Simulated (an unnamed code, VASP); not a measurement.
# Hf19Mo12S24O38 (amorphous HfO2 against MoS2, 7.4 A) in two plane-wave programs

Wanted: the spread between two codes on one cell, functional and k mesh. Of the first pair: The structure shown is the start of the unnamed-code relaxation below; VASP solves that cell, so the two are compared at the walk's first step.

Program: the unnamed code. Level of theory: plane waves, with VASP 6.6.1 beside it; PBE with D3(BJ). Results are calculated unless marked as measured.

**1. The starting structure**

The cell holds 93 atoms: 12 Mo, 24 S, 19 Hf and 38 O. Its edges and angles: a = 9.540 Å, b = 11.016 Å, c = 14.756 Å, α = 90.0°, β = 90.0°, γ = 90.0°. It derives from MoS2 (one layer of 2H-MoS2 (a = 3.18 A), 3 x 2 rectangular cells). A slab of one layer of 2H-MoS2 (a = 3.18 A), 3 x 2 rectangular cells. 57 atoms (19 Hf, 38 O) packed at random between the slab and its periodic image at 8.5 g/cm^3 (a layer of 7.4 A) and pushed apart as soft spheres. Langevin MD at fixed cell with the MACE-MP-0b2 small potential (Batatia et al., arXiv:2401.00096), steps of 2 fs: 0.84 ps at 3200 K with the crystal held, 3200 to 900 K in 2.4 ps with the crystal held, 900 to 300 K in 1.2 ps with its inner planes held; soft walls kept the melt off the sheet. Then all atoms and the cell's height relaxed. The structure's axis is c.

**2. The unnamed code: relaxation, PBE with D3(BJ)**

The unnamed code runs on its default PAW (the set named soft_2) files.

The two programs are compared at the cell with which this relaxation starts, whose forces are those of its first step.

Contents of input.yaml:

```yaml
crystal:
  lattice:
    - [9.54, 0.0, 0.0]
    - [0.0, 11.01584, 0.0]
    - [0.0, 0.0, 14.75591]
  atoms:
    - { symbol: Mo, position: [0.97358, 0.00175, 0.17493] }
    - { symbol: S, position: [0.14079, 0.0871, 0.27949] }
    - { symbol: S, position: [0.13952, 0.08394, 0.06824] }
    - { symbol: Mo, position: [0.14053, 0.25241, 0.17243] }
    - { symbol: S, position: [0.97564, 0.33347, 0.28024] }
    - { symbol: S, position: [0.97279, 0.3377, 0.06871] }
    - { symbol: Mo, position: [0.97312, 0.50166, 0.17678] }
    - { symbol: S, position: [0.14193, 0.58405, 0.28018] }
    - { symbol: S, position: [0.1382, 0.58561, 0.07052] }
    - { symbol: Mo, position: [0.13947, 0.75229, 0.17643] }
    - { symbol: S, position: [0.97447, 0.83738, 0.28218] }
    - { symbol: S, position: [0.97242, 0.83418, 0.07078] }
    - { symbol: Mo, position: [0.30713, 0.00262, 0.17444] }
    - { symbol: S, position: [0.47354, 0.08687, 0.2797] }
    - { symbol: S, position: [0.47465, 0.08427, 0.0685] }
    - { symbol: Mo, position: [0.47367, 0.25203, 0.17269] }
    - { symbol: S, position: [0.30717, 0.33496, 0.2784] }
    - { symbol: S, position: [0.30759, 0.33563, 0.06658] }
    - { symbol: Mo, position: [0.30755, 0.50191, 0.17342] }
    - { symbol: S, position: [0.47093, 0.58527, 0.28236] }
    - { symbol: S, position: [0.47689, 0.5856, 0.06833] }
    - { symbol: Mo, position: [0.47395, 0.75193, 0.17619] }
    - { symbol: S, position: [0.30667, 0.83673, 0.28168] }
    - { symbol: S, position: [0.30627, 0.83452, 0.07048] }
    - { symbol: Mo, position: [0.64074, 0.00249, 0.17521] }
    - { symbol: S, position: [0.80784, 0.08606, 0.28073] }
    - { symbol: S, position: [0.80714, 0.0853, 0.06912] }
    - { symbol: Mo, position: [0.80799, 0.25197, 0.17459] }
    - { symbol: S, position: [0.63881, 0.33317, 0.28036] }
    - { symbol: S, position: [0.64327, 0.33859, 0.069] }
[... 57 atom lines left out ...]
    - { symbol: O, position: [0.03012, 0.06528, 0.71935] }
    - { symbol: O, position: [0.26461, 0.15295, 0.83648] }
    - { symbol: O, position: [0.82509, 0.9112, 0.67036] }
    - { symbol: O, position: [0.03463, 0.22067, 0.55755] }
    - { symbol: O, position: [0.60265, 0.6482, 0.82577] }
    - { symbol: O, position: [0.79563, 0.73913, 0.51317] }
kpoints:
  mp_grid: { grid: [1, 1, 1] }
hamiltonian:
  xc: pbe
  dispersion: d3bj
scf:
  occupations: { method: fermi_dirac, width: 0.025 }
output:
  forces: true
relax:
  f_tol: 0.08
  max_steps: 90
  cell: { fix: [a, b, alpha, beta, gamma] }
```

Launch:

```console
dft run input.yaml --threads 4 --pin off --max-ram 15872MiB --backend cpu --events-out ev --progress --plain --runs-dir out
```

Numbers of over 12 decimals in the logs are rounded to 6 here.

Output:

```text
Engine: dft, aarch64-unknown-linux-gnu
Pseudopotentials: kind: paw
Pseudopotential: Mo, paw, valence charge 14, recommended cutoff 420 eV (normal), Mo.paw
Pseudopotential: S, paw, valence charge 6, recommended cutoff 420 eV (normal), S.paw
Pseudopotential: Hf, paw, valence charge 26, recommended cutoff 420 eV (normal), Hf.paw
Pseudopotential: O, paw, valence charge 6, recommended cutoff 420 eV (normal), O.paw
Functional definition: PBE
  parameter kappa = 0.804
  parameter beta = 0.066725
  exchange = pbe_x(kappa = kappa, mu = beta*pi^2/3)
  correlation = pbe_c(beta = beta)
Crystal: 93 atoms, lattice volume = 1550.715 Å³
Basis set: ecut = 420 eV, 30359 PW (Γ), exchange–correlation on 128×150×200 points (8 copies of the dense FFT grid, shifted against one another)
Bands: 621, of which v1, the nominal top of the filled ones, is band 517 counted from 1 (516 counted from 0)
Symmetry: 1 space group operations
Space group: P1 (ITA 1), of the structure as read, at distance tolerance 1.2e-4 Å
k-points: 1
Non-local potential: Mo, projectors of the file, l = 0: 3, l = 1: 2, l = 2: 2, l = 3: 1
Non-local potential: S, projectors of the file, l = 0: 2, l = 1: 2, l = 2: 2
Non-local potential: Hf, projectors of the file, l = 0: 3, l = 1: 2, l = 2: 2, l = 3: 3
Non-local potential: O, projectors of the file, l = 0: 2, l = 1: 2, l = 2: 1
PAW form: soft (Blöchl's): semilocal exchange-correlation on the pseudo side does not see the compensation charge
PAW one-centre angular grid: Mo, 590 points (default); XC on 64 Gauss nodes
PAW one-centre angular grid: S, 110 points (default); XC on 64 Gauss nodes
PAW one-centre angular grid: Hf, 590 points (default); XC on 64 Gauss nodes
PAW one-centre angular grid: O, 110 points (default); XC on 64 Gauss nodes
Initial density: superposition of atomic densities (neutral atoms: chi_scale 0, normalization atom), corrected by the library's trained network
Initial wavefunctions: pseudopotential atomic-orbital guess
Functional: x = pbe(κ = 0.804, μ = 0.219515), c = pbe(β = 0.066725)
SCF iter   1: F=—  HF=-401531.594210 eV  |F-HF|=—  |Δ(HF+E_count)|=         —  Δρ=6.04e-3  dr2=2.42e0  ethr=1.77e-3  ⟨swp⟩=6.0  Hψ=2210  notcnv=0  defer=3
preconditioner: auto → Resta (q_TF=auto, 2.550 Å⁻¹)  ε∞=6.0  [insulator: Δε(μ)=1.680 eV  Ē_g=11.793 eV  σ=0.025 eV  W_gap=1.00  n_scr=432 (ndim 8)  ℏωp=26.4 eV  f_vac=0.166  D(μ)=0.00/eV (n_scr^D=0)  ε∞_Penn≈6.0]
SCF iter   2: F=—  HF=-401531.264444 eV  |F-HF|=—  |Δ(HF+E_count)|=   3.30e-1  Δρ=3.54e-3  dr2=1.08e0  ethr=2.34e-4  ⟨swp⟩=2.0  Hψ=719  notcnv=0  defer=99
SCF iter   3: F=—  HF=-401531.074340 eV  |F-HF|=—  |Δ(HF+E_count)|=   1.90e-1  Δρ=4.44e-3  dr2=1.21e0  ethr=1.05e-4  ⟨swp⟩=5.0  Hψ=985  notcnv=0  defer=100
SCF iter   4: F=—  HF=-401530.884868 eV  |F-HF|=—  |Δ(HF+E_count)|=   1.89e-1  Δρ=1.93e-3  dr2=1.94e-1  ethr=1.05e-4  ⟨swp⟩=3.0  Hψ=745  notcnv=0  defer=100
SCF iter   5: F=—  HF=-401530.844465 eV  |F-HF|=—  |Δ(HF+E_count)|=   4.04e-2  Δρ=1.08e-3  dr2=3.70e-2  ethr=1.87e-5  ⟨swp⟩=2.0  Hψ=723  notcnv=0  defer=100
SCF iter   6: F=—  HF=-401530.836575 eV  |F-HF|=—  |Δ(HF+E_count)|=   7.89e-3  Δρ=5.61e-4  dr2=1.06e-2  ethr=3.58e-6  ⟨swp⟩=2.0  Hψ=971  notcnv=0  defer=100
SCF iter   7: F=—  HF=-401530.835617 eV  |F-HF|=—  |Δ(HF+E_count)|=   9.58e-4  Δρ=3.04e-4  dr2=3.14e-3  ethr=1.02e-6  ⟨swp⟩=2.0  Hψ=1045  notcnv=0  defer=100
SCF iter   8: F=—  HF=-401530.835915 eV  |F-HF|=—  |Δ(HF+E_count)|=   2.98e-4  Δρ=1.86e-4  dr2=1.22e-3  ethr=3.04e-7  ⟨swp⟩=2.0  Hψ=718  notcnv=0  defer=100
SCF iter   9: F=—  HF=-401530.835996 eV  |F-HF|=—  |Δ(HF+E_count)|=   8.08e-5  Δρ=6.85e-5  dr2=1.15e-4  ethr=1.18e-7  ⟨swp⟩=2.0  Hψ=718  notcnv=0  defer=100
SCF iter  10: F=—  HF=-401530.836134 eV  |F-HF|=—  |Δ(HF+E_count)|=   1.38e-4  Δρ=3.68e-5  dr2=4.10e-5  ethr=1.11e-8  ⟨swp⟩=2.0  Hψ=884  notcnv=0  defer=100
SCF iter  11: F=—  HF=-401530.835432 eV  |F-HF|=—  |Δ(HF+E_count)|=   7.01e-4  Δρ=2.40e-5  dr2=1.90e-5  ethr=3.96e-9  ⟨swp⟩=2.0  Hψ=1037  notcnv=0  defer=100
SCF iter  12: F=—  HF=-401530.835436 eV  |F-HF|=—  |Δ(HF+E_count)|=   3.67e-6  Δρ=1.31e-5  dr2=3.99e-6  ethr=1.84e-9  ⟨swp⟩=2.0  Hψ=718  notcnv=0  defer=100
SCF iter  13: F=—  HF=-401530.835438 eV  |F-HF|=—  |Δ(HF+E_count)|=   2.02e-6  Δρ=7.71e-6  dr2=2.30e-6  ethr=3.86e-10  ⟨swp⟩=2.0  Hψ=1038  notcnv=0  defer=100
SCF iter  14: F=—  HF=-401530.835439 eV  |F-HF|=—  |Δ(HF+E_count)|=   7.08e-7  Δρ=4.57e-6  dr2=6.96e-7  ethr=2.23e-10  ⟨swp⟩=2.0  Hψ=719  notcnv=0  defer=100
SCF iter  15: F=-401530.835439 eV  HF=-401530.835439 eV  |F-HF|=5.15e-8  |Δ(HF+E_count)|=   1.57e-7  Δρ=1.51e-6  dr2=9.49e-8  ethr=9.67e-12  ⟨swp⟩=3.0  Hψ=1994  notcnv=0
SCF 1 converged in 15 iterations: F = -401530.835439 eV  dr2 = 9.49e-8
  greatest PAW one-centre occupation: 0.999 electrons in one spin orbital (limit 2), on the Hf atom at site 39 (counted from 0), in its partial waves of l = 0
[...]
atom  84  O      0.00261663    -0.00171050    -0.00530455
  atom  85  O      0.00735097    -0.00070793     0.00145289
  atom  86  O     -0.00435643    -0.01355398     0.00327869
  atom  87  O     -0.00070120     0.00016321    -0.00562979
  atom  88  O      0.00160987    -0.00467376    -0.01004880
  atom  89  O      0.00256748     0.00673892    -0.00545729
  atom  90  O      0.00100318     0.00224943    -0.00754173
  atom  91  O     -0.00203206     0.00443791    -0.00046699
  atom  92  O     -0.00096247    -0.00433810     0.01119697
  atom  93  O      0.00436304     0.00096128     0.00224224
  max |Σ_I F_I| component: 4.91e-6 eV/Å
--- Stress (GPa, compression-positive) ---
       -4.711423       0.026236       0.229287
        0.026236      -5.802079       0.141860
        0.229287       0.141860      -0.007594
  P = ⅓ Tr σ = -3.5070 GPa (-35.070 kbar)
--- Relaxed structure (15 steps of the walk, 13 accepted, 2 SCFs on fresh bases) ---
  F+E_penalty+E_count = -401531.89458391 eV   max|allowed force component| = 2.481e-2 eV/Å   (the final SCF, on the basis selected at the relaxed cell)
  cell:  # Å, volume = 1459.7793 Å³
    - [9.54, 0, 0]
    - [0, 11.01584, 0]
    - [0, 0, 13.890607]
  atoms:
    - { symbol: Mo, position: [0.966199, 0.025976, 0.179626] }
    - { symbol: S, position: [0.133131, 0.110194, 0.289552] }
    - { symbol: S, position: [0.130590, 0.107461, 0.065039] }
    - { symbol: Mo, position: [0.133567, 0.275495, 0.176476] }
    - { symbol: S, position: [0.970396, 0.356757, 0.291630] }
    - { symbol: S, position: [0.965986, 0.358769, 0.066577] }
    - { symbol: Mo, position: [0.967499, 0.524133, 0.180189] }
    - { symbol: S, position: [0.133530, 0.606686, 0.291293] }
    - { symbol: S, position: [0.130558, 0.607693, 0.066835] }
    - { symbol: Mo, position: [0.131951, 0.774331, 0.179792] }
    - { symbol: S, position: [0.967313, 0.859782, 0.293462] }
    - { symbol: S, position: [0.965816, 0.858695, 0.068359] }
    - { symbol: Mo, position: [0.298119, 0.025738, 0.177382] }
    - { symbol: S, position: [0.463338, 0.108612, 0.289937] }
    - { symbol: S, position: [0.465882, 0.107449, 0.065089] }
    - { symbol: Mo, position: [0.465643, 0.274959, 0.176872] }
    - { symbol: S, position: [0.300597, 0.357304, 0.289369] }
    - { symbol: S, position: [0.300436, 0.358422, 0.064731] }
    - { symbol: Mo, position: [0.298641, 0.525412, 0.177883] }
    - { symbol: S, position: [0.462625, 0.609685, 0.292230] }
    - { symbol: S, position: [0.465926, 0.609282, 0.066506] }
    - { symbol: Mo, position: [0.466246, 0.776377, 0.179201] }
    - { symbol: S, position: [0.298844, 0.859262, 0.290463] }
    - { symbol: S, position: [0.298163, 0.857120, 0.066435] }
    - { symbol: Mo, position: [0.631946, 0.026720, 0.179371] }
    - { symbol: S, position: [0.799609, 0.109125, 0.292369] }
    - { symbol: S, position: [0.799588, 0.108765, 0.067673] }
    - { symbol: Mo, position: [0.802448, 0.275681, 0.180687] }
    - { symbol: S, position: [0.630840, 0.357020, 0.291354] }
    - { symbol: S, position: [0.638370, 0.359517, 0.069063] }
    - { symbol: Mo, position: [0.629590, 0.526163, 0.181251] }
    - { symbol: S, position: [0.798220, 0.608413, 0.290952] }
    - { symbol: S, position: [0.797865, 0.611428, 0.072315] }
    - { symbol: Mo, position: [0.798543, 0.779291, 0.181571] }
    - { symbol: S, position: [0.631257, 0.860954, 0.292556] }
    - { symbol: S, position: [0.633510, 0.860014, 0.067484] }
    - { symbol: Hf, position: [0.365720, 0.291233, 0.809022] }
    - { symbol: Hf, position: [0.280922, 0.172732, 0.548679] }
    - { symbol: Hf, position: [0.356372, 0.704685, 0.786905] }
    - { symbol: Hf, position: [0.279186, 0.871963, 0.537168] }
    - { symbol: Hf, position: [0.998625, 0.682664, 0.569002] }
    - { symbol: Hf, position: [0.618489, 0.524312, 0.685745] }
    - { symbol: Hf, position: [0.934223, 0.037519, 0.596723] }
    - { symbol: Hf, position: [0.057573, 0.212936, 0.794945] }
    - { symbol: Hf, position: [0.675352, 0.823496, 0.781800] }
    - { symbol: Hf, position: [0.699502, 0.247832, 0.778804] }
    - { symbol: Hf, position: [0.315700, 0.554383, 0.572171] }
    - { symbol: Hf, position: [0.022709, 0.381040, 0.558576] }
    - { symbol: Hf, position: [0.385823, -0.00118543, 0.772844] }
    - { symbol: Hf, position: [0.667761, 0.216843, 0.548902] }
    - { symbol: Hf, position: [0.704513, 0.500884, 0.903048] }
    - { symbol: Hf, position: [0.051622, 0.516315, 0.789797] }
    - { symbol: Hf, position: [0.00808043, 0.861654, 0.766324] }
    - { symbol: Hf, position: [0.658439, 0.860818, 0.564796] }
    - { symbol: Hf, position: [0.749722, 0.537154, 0.482050] }
    - { symbol: O, position: [0.634025, 0.714669, 0.667458] }
    - { symbol: O, position: [0.853259, 0.848976, 0.859920] }
    - { symbol: O, position: [0.986315, 0.689264, 0.719512] }
    - { symbol: O, position: [0.200092, 0.689119, 0.497562] }
    - { symbol: O, position: [0.480195, 0.847712, 0.497685] }
    - { symbol: O, position: [0.221760, 0.863613, 0.798649] }
    - { symbol: O, position: [0.054480, 0.871075, 0.582174] }
    - { symbol: O, position: [0.542021, 0.535034, 0.535388] }
    - { symbol: O, position: [0.480794, 0.849311, 0.844792] }
    - { symbol: O, position: [0.548502, 0.370277, 0.868607] }
    - { symbol: O, position: [0.788973, 0.158975, 0.665231] }
    - { symbol: O, position: [0.172757, 0.365115, 0.846029] }
    - { symbol: O, position: [0.751061, 0.028120, 0.516177] }
    - { symbol: O, position: [0.206138, 0.613203, 0.846202] }
    - { symbol: O, position: [0.791292, 0.345099, 0.491043] }
    - { symbol: O, position: [0.309903, 0.013674, 0.638624] }
    - { symbol: O, position: [0.117124, 0.532748, 0.633766] }
    - { symbol: O, position: [0.968959, 0.532153, 0.471265] }
    - { symbol: O, position: [0.402124, 0.525304, 0.709235] }
    - { symbol: O, position: [0.521155, 0.146859, 0.804275] }
    - { symbol: O, position: [0.324018, 0.732843, 0.649149] }
    - { symbol: O, position: [0.999651, 0.347156, 0.703260] }
    - { symbol: O, position: [0.873567, 0.217084, 0.859851] }
    - { symbol: O, position: [0.237601, 0.023596, 0.465251] }
[...]
- { symbol: O, position: [0.293002, 0.253202, 0.681842] }
    - { symbol: O, position: [0.569270, 0.944189, 0.690291] }
    - { symbol: O, position: [0.028303, 0.047589, 0.730448] }
    - { symbol: O, position: [0.255682, 0.134274, 0.845166] }
    - { symbol: O, position: [0.827652, 0.893215, 0.675782] }
    - { symbol: O, position: [0.046126, 0.188629, 0.547946] }
    - { symbol: O, position: [0.606940, 0.632694, 0.834318] }
    - { symbol: O, position: [0.798627, 0.728159, 0.502843] }
```

It took 13 min on 4 threads of Arm Neoverse V2, shared host; peak memory 2.7 GiB.

Reading the cycles: dr2 is the Hartree energy of the density residual (eV), the measure of convergence; HF is the Harris–Foulkes estimate of the energy, which meets the free energy F at convergence.

**3. VASP: single point, PBE with D3(BJ), start cell, pair 1**

The same cell, functional, mesh and smearing now go to VASP, with its own data sets.

Lines of VASP's logs that name or quote its potential files are left out.

Contents of INCAR:

```
SYSTEM = Hf19Mo12S24O38
PREC = Accurate
ENCUT = 520
EDIFF = 1E-06
NELM = 120
ISMEAR = -1
SIGMA = 0.025
LREAL = Auto
ALGO = Normal
GGA = PE
IVDW = 12
NBANDS = 432
LASPH = .TRUE.
LORBIT = 11
LWAVE = .FALSE.
LCHARG = .FALSE.
ISIF = 2
GGA_COMPAT = .FALSE.
EFERMI = MIDGAP
NCORE = 2
```

Contents of POSCAR:

```
Hf19Mo12S24O38
1.0
    9.5400000000      0.0000000000      0.0000000000
    0.0000000000     11.0158400000      0.0000000000
    0.0000000000      0.0000000000     14.7559100000
Mo S Hf O
12 24 19 38
Direct
    0.9735849057      0.0017520225      0.1749332979
    0.1405345912      0.2524092579      0.1724326050
    0.9731236897      0.5016594286      0.1767834041
    0.1394654088      0.7522894305      0.1764310029
    0.3071278826      0.0026234949      0.1744385809
    0.4736687631      0.2520279888      0.1726901289
    0.3075471698      0.5019136080      0.1734220390
    0.4739517820      0.7519263170      0.1761870329
    0.6407442348      0.0024873273      0.1752111527
    0.8079874214      0.2519735218      0.1745876737
    0.6379664570      0.5022767215      0.1785183022
    0.8061635220      0.7531427472      0.1789181420
    0.1407861635      0.0871018461      0.2794880153
    0.1395178197      0.0839427588      0.0682370657
    0.9756394130      0.3334743424      0.2802402563
    0.9727882600      0.3376955366      0.0687114519
    0.1419287212      0.5840498773      0.2801792638
    0.1381970650      0.5856112652      0.0705208964
    0.9744654088      0.8373759967      0.2821784627
    0.9724213836      0.8341805981      0.0707784203
    0.4735429769      0.0868658223      0.2796981006
    0.4746540881      0.0842695609      0.0685013666
    0.3071698113      0.3349631077      0.2783969271
    0.3075890985      0.3356257898      0.0665767140
    0.4709329140      0.5852663074      0.2823614403
    0.4768867925      0.5856021874      0.0683319429
    0.3066666667      0.8367314703      0.2816769688
    0.3062683438      0.8345164781      0.0704802347
    0.8078406709      0.0860578948      0.2807281964
    0.8071383648      0.0853044343      0.0691180686
[... 57 atom lines left out ...]
    0.0301153040      0.0652787259      0.7193524493
    0.2646121593      0.1529524757      0.8364784009
    0.8250943396      0.9111969673      0.6703619092
    0.0346331237      0.2206731398      0.5575528720
    0.6026519916      0.6482029514      0.8257708267
    0.7956289308      0.7391265668      0.5131706550
```

Contents of KPOINTS:

```
Automatic mesh
0
Gamma
1 1 1
0 0 0
```

The projector-augmented-wave data sets are Mo_sv, S, Hf_pv and O (PBE family, release 64).

Launch:

```console
mpirun -np 8 vasp_gam
```

Output:

```text
[banner, memory and clock lines left out]
running    8 mpi-ranks, on    1 nodes
[...]
LDA part: xc-table for (Slater+PW92), standard interpolation
 POSCAR, INCAR and KPOINTS ok, starting setup
[...]
entering main loop
       N       E                     dE             d eps       ncg     rms          rms(c)
DAV:   1     0.814200429427E+04    0.81420E+04   -0.45836E+05   920   0.172E+03
DAV:   2    -0.179179033497E+03   -0.83212E+04   -0.80446E+04  1032   0.474E+02
DAV:   3    -0.931787396678E+03   -0.75261E+03   -0.74541E+03  1056   0.126E+02
DAV:   4    -0.954868146275E+03   -0.23081E+02   -0.22953E+02  1016   0.223E+01
[...]
DAV:  21    -0.822615279855E+03    0.12414E-04   -0.43147E-05  1120   0.230E-02    0.119E-02
DAV:  22    -0.822615281731E+03   -0.18765E-05   -0.29780E-05   904   0.961E-03    0.118E-02
DAV:  23    -0.822615281433E+03    0.29808E-06   -0.30803E-06   784   0.377E-03
   1 F= -.84662621E+03 E0= -.84662621E+03  d E =-.222765E-11
```

Parts of OUTCAR (step 3):

```text
  FREE ENERGIE OF THE ION-ELECTRON SYSTEM (eV)
  ---------------------------------------------------
  free  energy   TOTEN  =      -846.6262096263 eV

  energy  without entropy=     -846.6262096263  energy(sigma->0) =     -846.62620963
```

This run has no spin polarisation, so a moment on Mo, if there is one, isn't seen. Harder data sets than Hf_pv exist (the GW ones), and pressures, volumes and forces can shift noticeably with them.

**4. Side by side**

Known differences besides the potentials themselves: the data sets hold 1034 valence electrons in the unnamed code (on its default PAW (the set named soft_2) files) and 730 in VASP; the cutoff is 420 eV in the unnamed code and 520 eV in VASP (PREC = Accurate, projectors in real space). Total energies have different zeros and are not compared.

Forces on 8 of the 93 atoms, those with the largest forces and the largest differences (eV/Å; atoms numbered as in POSCAR):

```
atom         unnamed x, y, z            VASP x, y, z
 S33   0.072, -0.009, -0.410   0.067, -0.011, -0.398
Hf43    0.149, -0.216, 0.142    0.117, -0.196, 0.293
Hf46  -0.159, -0.351, -0.053  -0.165, -0.276, -0.153
Hf51   -0.294, 0.221, -0.235   -0.243, 0.178, -0.444
Hf54    0.035, 0.053, -0.258    0.047, 0.063, -0.089
Hf55    0.185, -0.010, 0.541    0.310, -0.058, 0.769
 O73   -0.055, 0.005, -0.388  -0.140, -0.004, -0.255
 O92    0.142, -0.245, 0.351    0.180, -0.292, 0.336
```

The forces differ by 53 meV/Å r.m.s., which is 42.6 % of the r.m.s. force of 0.124 eV/Å (both taken over all components).

**5. The unnamed code: relaxation, PBE with D3(BJ)**

This run makes the geometry at which the two programs are then compared. The cell compared in this pair holds 1459.78 Å³, against 1550.72 Å³ for the pair before.

The structure compared here is the end of the unnamed-code relaxation.

This is the run of step 2 again, met here at its other cell.

(Part 1 of 2 ends here.)

[Lines on the potential files, build, host, timing and source positions are cut from VASP's logs without a mark.]

[Logs are printed without paths, hosts, clocks, repeated set-up lines and the standing remarks that a program may print on its own settings, such as how far it seeks lower states.]

[Hosts, paths, dates, database ids (printed as entryN), source tags and the programs' standing remarks are cut or masked in the printed files.]

[VASP runs that did not converge can be left out without a line of their own.]
